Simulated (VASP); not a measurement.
Wanted: the native input for a VASP 6.6.1 run.

```yaml
Task: single point
Functional: LDA
Potentials_or_basis: VASP PAW LDA potentials, release 64 (Si)
Cutoff: 520 eV
k_mesh: 11 × 11 × 11
Occupations: fermi-dirac, width 0.05 eV
Spin: no spin polarisation
Dipole_correction: no
Further_INCAR_settings: ALGO = Normal; EDIFF = 1e-06; NBANDS = 11
```

The structure of Si lies in POSCAR:

```
Si
1.0
   -2.3965898804      2.3965898804      1.2877814793
    2.3965898804     -2.3965898804      1.2877814793
    2.3965898804      2.3965898804     -1.2877814793
Si
2
Direct
    0.5000000000      0.5000000000      0.0000000000
    0.2500000000      0.7500000000      0.5000000000
```

These files were run (other wordings do the same):

INCAR

```
  PREC = Accurate
  ENCUT = 520
  EDIFF = 1E-6
  ISMEAR = -1
  SIGMA = 0.05
  LREAL = False
  LASPH = True
  NELM = 60
  ALGO = Normal
  ISIF = 2
  LWAVE = False
  LCHARG = False
  GGA = CA
  NBANDS = 11
```

KPOINTS

```
Automatic mesh
0
Gamma
  11 11 11
```

Potentials or basis: VASP PAW LDA potentials, release 64 (Si).

Run with:

```sh
$ cat potpaw_LDA.64/Si/POTCAR > POTCAR
$ mpirun -np 1 vasp_std > vasp.out
```

It gave:

```json
{"Pressure": "0.1 GPa", "Band gap on the k mesh": "zero (bands 4 and 5 overlap by 5.69 eV)"}
```

It took 48 s on 1 thread of Intel Xeon 8259CL, on a shared host, peak memory 0.15 GiB.
